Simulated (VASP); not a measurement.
# Band-edge properties of AgI, part 3 of 3

The runs below take AgI at its given cell and follow the band edges through several levels. The start is a computed cell from the Materials Project.

VASP 6.6.1, plane waves and PAW; the level of theory is named at each step.

So far, least gap on mesh and path (eV): step 3 (bands on a dense mesh) 0.539; step 8 (k-mesh 8×8×8, points per path segment 16) 0.539; step 10 (k-mesh 8×8×8, points per path segment 16, strain hydrostatic …) 0.501; step 14 (k-mesh 8×8×8, points per path segment 16, strain along x -0.5 %) 0.503; step 16 (k-mesh 8×8×8, points per path segment 16, strain along x 0.5 %) 0.533.

## (17) Deformation of the gap

This step: gap under strain, LDA; plane waves and PAW (VASP 6.6.1).

The slopes are differences of the gaps above.

Derived from the runs above.

Linear strain along the axis, or along all three; slopes differ where strain splits an edge or moves it to another point. Gap under strain:

| strain | gap at -0.5 % (eV) | gap unstrained (eV) | gap at +0.5 % (eV) | slope under compression (eV per unit strain) | slope under tension (eV per unit strain) |
| --- | --- | --- | --- | --- | --- |
| hydrostatic | 0.5011 | 0.5389 | 0.5758 | 7.56 | 7.38 |
| along x | 0.5034 | 0.5389 | 0.5329 | 7.1 | -1.2 |

## (18) Orbitals for bands with HSE06

This step: PBE; plane waves and PAW (Ag, I) (VASP 6.6.1).

The hybrid starts from PBE orbitals, which saves many expensive cycles.

INCAR reads:

```
SYSTEM = AgI
PREC = Accurate
ENCUT = 400
EDIFF = 1E-05
NELM = 100
ISMEAR = 0
SIGMA = 0.02
LREAL = .FALSE.
ALGO = Normal
GGA = PE
NBANDS = 15
LASPH = .TRUE.
LORBIT = 11
LWAVE = .TRUE.
LCHARG = .FALSE.
KPAR = 4
```

POSCAR reads:

```
AgI
1.0
    0.0000000000      3.0845000000      3.0845000000
    3.0845000000      0.0000000000      3.0845000000
    3.0845000000      3.0845000000      0.0000000000
Ag I
1 1
Direct
    0.0000000000      0.0000000000      0.0000000000
    0.5000000000      0.5000000000      0.5000000000
```

KPOINTS reads:

```
Automatic mesh
0
Gamma
4 4 4
0 0 0
```

PAW data sets: Ag and I (LDA family, release 64).

The run is started by

```sh
$ mpirun -np 4 vasp_std
```

Wall time 2 s (4 MPI ranks of Intel Xeon 6975P-C (Granite Rapids), shared host); peak memory 0.56 GiB; 5.7 s of CPU time.

The PAW data sets were made with LDA, a small mismatch for this functional.

A gap read on the k-mesh alone can miss the band edges.

Numbers from this step:

* SCF cycles: 10
* bands: 15
* irreducible k-points: 8
* symmetry operations: 48
* free energy (TOTEN): -4.548 eV
* Fermi energy: 4.707 eV
* pressure: -0.09554 GPa
* valence top at k: 0.5, 0, 0
* gap on the k-mesh: 0.7406 eV
* least direct gap on the k-mesh: 2.242 eV

At this level the gap is 0.74 eV on the k-mesh of the self-consistent run, which can miss the band edges.

## (19) Bands with HSE06

This step: HSE06; plane waves and PAW (Ag, I) (VASP 6.6.1).

A quarter of screened exact exchange corrects much of the semilocal gap error; its cost forces a coarser mesh.

INCAR reads:

```
SYSTEM = AgI
PREC = Accurate
ENCUT = 400
EDIFF = 1E-06
NELM = 100
ISMEAR = 0
SIGMA = 0.02
LREAL = .FALSE.
ALGO = Normal
LHFCALC = .TRUE.
AEXX = 0.25
GGA = PE
HFSCREEN = 0.2
LASPH = .TRUE.
NBANDS = 15
PRECFOCK = Fast
LORBIT = 11
LWAVE = .FALSE.
LCHARG = .FALSE.
KPAR = 4
ISIF = 2
```

POSCAR is that of step 18.

KPOINTS is that of step 18.

KPOINTS_OPT reads:

```
Line mode
8
Line-mode
Reciprocal
  0.00000000   0.00000000   0.00000000 GAMMA
  0.50000000   0.00000000   0.50000000 X

  0.50000000   0.00000000   0.50000000 X
  0.50000000   0.25000000   0.75000000 W

  0.50000000   0.25000000   0.75000000 W
  0.37500000   0.37500000   0.75000000 K

  0.37500000   0.37500000   0.75000000 K
  0.00000000   0.00000000   0.00000000 GAMMA

  0.00000000   0.00000000   0.00000000 GAMMA
  0.50000000   0.50000000   0.50000000 L

  0.50000000   0.50000000   0.50000000 L
  0.62500000   0.25000000   0.62500000 U

  0.62500000   0.25000000   0.62500000 U
  0.50000000   0.25000000   0.75000000 W

  0.50000000   0.25000000   0.75000000 W
  0.50000000   0.50000000   0.50000000 L

  0.50000000   0.50000000   0.50000000 L
  0.37500000   0.37500000   0.75000000 K

  0.62500000   0.25000000   0.62500000 U
  0.50000000   0.00000000   0.50000000 X
```

The WAVECAR or CHGCAR of an earlier step is read.

The run is started by

```sh
$ mpirun -np 4 vasp_std
```

Elapsed: 1.7 min, on 4 MPI ranks; peak memory 1 GiB; 6.8 min of CPU time.

The k-mesh is coarse for exact exchange; levels may shift by about 0.1 eV on a finer one.

This step gave:

| Item | Value |
| --- | --- |
| SCF cycles | 9 |
| free energy (TOTEN) | -5.569 eV |
| Fermi energy | 3.992 eV |
| pressure | -0.3204 GPa |
| least gap on mesh and path | 1.921 eV |
| least direct gap on mesh and path | 3.351 eV |
| valence top at k | 0.5, 0.5, 0.5 |

The electronic bands at the labelled points (eV, zero at the valence-band top; v1 is the highest filled band, c1 the lowest empty one):

| point | v4 | v3 | v2 | v1 | c1 | c2 | c3 | c4 |
| --- | --- | --- | --- | --- | --- | --- | --- | --- |
| Γ | -3.76 | -1.18 | -1.18 | -1.18 | 2.17 | 9.34 | 9.34 | 9.34 |
| 0.57 of the way | -3.71 | -2.03 | -1.73 | -1.73 | 3.60 | 7.19 | 7.75 | 9.71 |
| X | -3.50 | -3.33 | -2.30 | -2.30 | 1.92 | 6.64 | 10.60 | 11.38 |
| 0.43 of the way | -3.40 | -3.29 | -2.39 | -2.09 | 2.62 | 6.93 | 9.71 | 9.91 |
| W | -3.43 | -2.78 | -2.78 | -1.92 | 4.27 | 7.26 | 8.16 | 8.16 |
| 0.43 of the way | -3.49 | -2.92 | -2.63 | -1.69 | 3.88 | 7.30 | 8.16 | 8.77 |
| K | -3.53 | -2.98 | -2.61 | -1.29 | 3.31 | 7.19 | 9.23 | 9.23 |
| 0.57 of the way | -3.65 | -2.42 | -1.54 | -0.23 | 4.63 | 7.00 | 7.66 | 7.77 |
| Γ | -3.76 | -1.18 | -1.18 | -1.18 | 2.17 | 9.34 | 9.34 | 9.34 |
| 0.43 of the way | -3.69 | -2.54 | -0.68 | -0.68 | 3.91 | 7.55 | 8.25 | 8.25 |
| L | -3.57 | -3.05 | 0.00 | 0.00 | 4.48 | 6.61 | 6.61 | 7.44 |
| 0.57 of the way | -3.56 | -3.03 | -1.49 | -0.59 | 4.43 | 6.35 | 7.77 | 8.73 |
| U | -3.53 | -2.98 | -2.61 | -1.29 | 3.31 | 7.19 | 9.23 | 9.23 |
| 0.43 of the way | -3.52 | -2.95 | -2.62 | -1.55 | 3.67 | 7.26 | 8.44 | 8.96 |
| W | -3.43 | -2.78 | -2.78 | -1.92 | 4.27 | 7.26 | 8.16 | 8.16 |
| 0.57 of the way | -3.56 | -3.04 | -1.16 | -0.54 | 5.03 | 5.59 | 7.62 | 8.68 |
| L | -3.57 | -3.05 | 0.00 | 0.00 | 4.48 | 6.61 | 6.61 | 7.44 |
| 0.57 of the way | -3.56 | -3.03 | -1.49 | -0.59 | 4.43 | 6.35 | 7.77 | 8.73 |
| K | -3.53 | -2.98 | -2.61 | -1.29 | 3.31 | 7.19 | 9.23 | 9.23 |
| jump to U | -3.53 | -2.98 | -2.61 | -1.29 | 3.31 | 7.19 | 9.23 | 9.23 |
| 0.57 of the way | -3.42 | -3.37 | -2.42 | -2.05 | 2.26 | 6.78 | 10.25 | 10.76 |
| X | -3.50 | -3.33 | -2.30 | -2.30 | 1.92 | 6.64 | 10.60 | 11.38 |

Of the projections kept (Ag, I), the largest for each band there; the rest of the weight can lie on other orbitals:

| point | v4 | v3 | v2 | v1 | c1 | c2 | c3 | c4 |
| --- | --- | --- | --- | --- | --- | --- | --- | --- |
| Γ | Ag 1.00 | I 0.97 | I 0.97 | I 0.97 | Ag 0.65 | I 0.65 | I 0.65 | I 0.65 |
| X | Ag 1.00 | Ag 0.97 | I 0.92 | I 0.92 | Ag 0.87 | Ag 0.53 | I 0.79 | Ag 0.60 |
| W | Ag 0.97 | Ag 0.54 | Ag 0.54 | Ag 0.61 | Ag 0.62 | Ag 0.68 | I 0.78 | I 0.78 |
| K | Ag 1.00 | Ag 0.70 | Ag 0.68 | I 0.63 | Ag 0.75 | I 0.65 | Ag 0.55 | I 0.83 |
| Γ | Ag 1.00 | I 0.97 | I 0.97 | I 0.97 | Ag 0.65 | I 0.65 | I 0.65 | I 0.65 |
| L | Ag 1.00 | Ag 0.89 | I 0.64 | I 0.64 | I 0.52 | Ag 0.64 | Ag 0.64 | Ag 0.65 |

At this level the gap is 1.92 eV.

## (20) Results

| Quantity | Value |
| --- | --- |
| gap, LDA | 0.539 eV |
| gap with spin-orbit coupling | 0.288 eV |
| gap, HSE06 without spin-orbit coupling | 1.92 eV |
| electron masses, over edge bands and x, y, z, with spin-orbit coupling | 0.22 to 0.42 electron masses |
| hole masses, over edge bands and x, y, z, with spin-orbit coupling | 0.38 to 0.38 electron masses |
| mean electronic dielectric constant | 7.81 |

In words: In this Fm-3m structure, which need not be the stable phase, the LDA gap is 0.54 eV and indirect; the smallest direct gap is 2.02 eV. Spin-orbit coupling changes the gap by -0.25 eV. HSE06, on a coarser mesh, gives 1.92 eV, 1.38 eV more. The two step lengths give masses within 2 % of each other, so the edges are near parabolic along x, y and z; other directions were not tested. The strain series leaves spin-orbit coupling out, which changes how the degenerate top splits under uniaxial strain, so those slopes would differ with it. Stretching all axes by 0.5 % moves the gap by +37 meV. Where a small direct gap sets a mass, a semilocal functional that makes the gap too small makes the mass too light; phonons, excitons and temperature are left out.

[Lines on the potential files, build, host, timing and source positions are cut from VASP's logs without a mark.]

[Logs are printed without paths, hosts, clocks, repeated set-up lines and the standing remarks that a program may print on its own settings, such as how far it seeks lower states.]

[Hosts, paths, dates, database ids (printed as entryN), source tags and the programs' standing remarks are cut or masked in the printed files.]

[In band tables of VASP the shares of atoms and orbitals are scaled to a sum of 1 inside the atoms' spheres.]
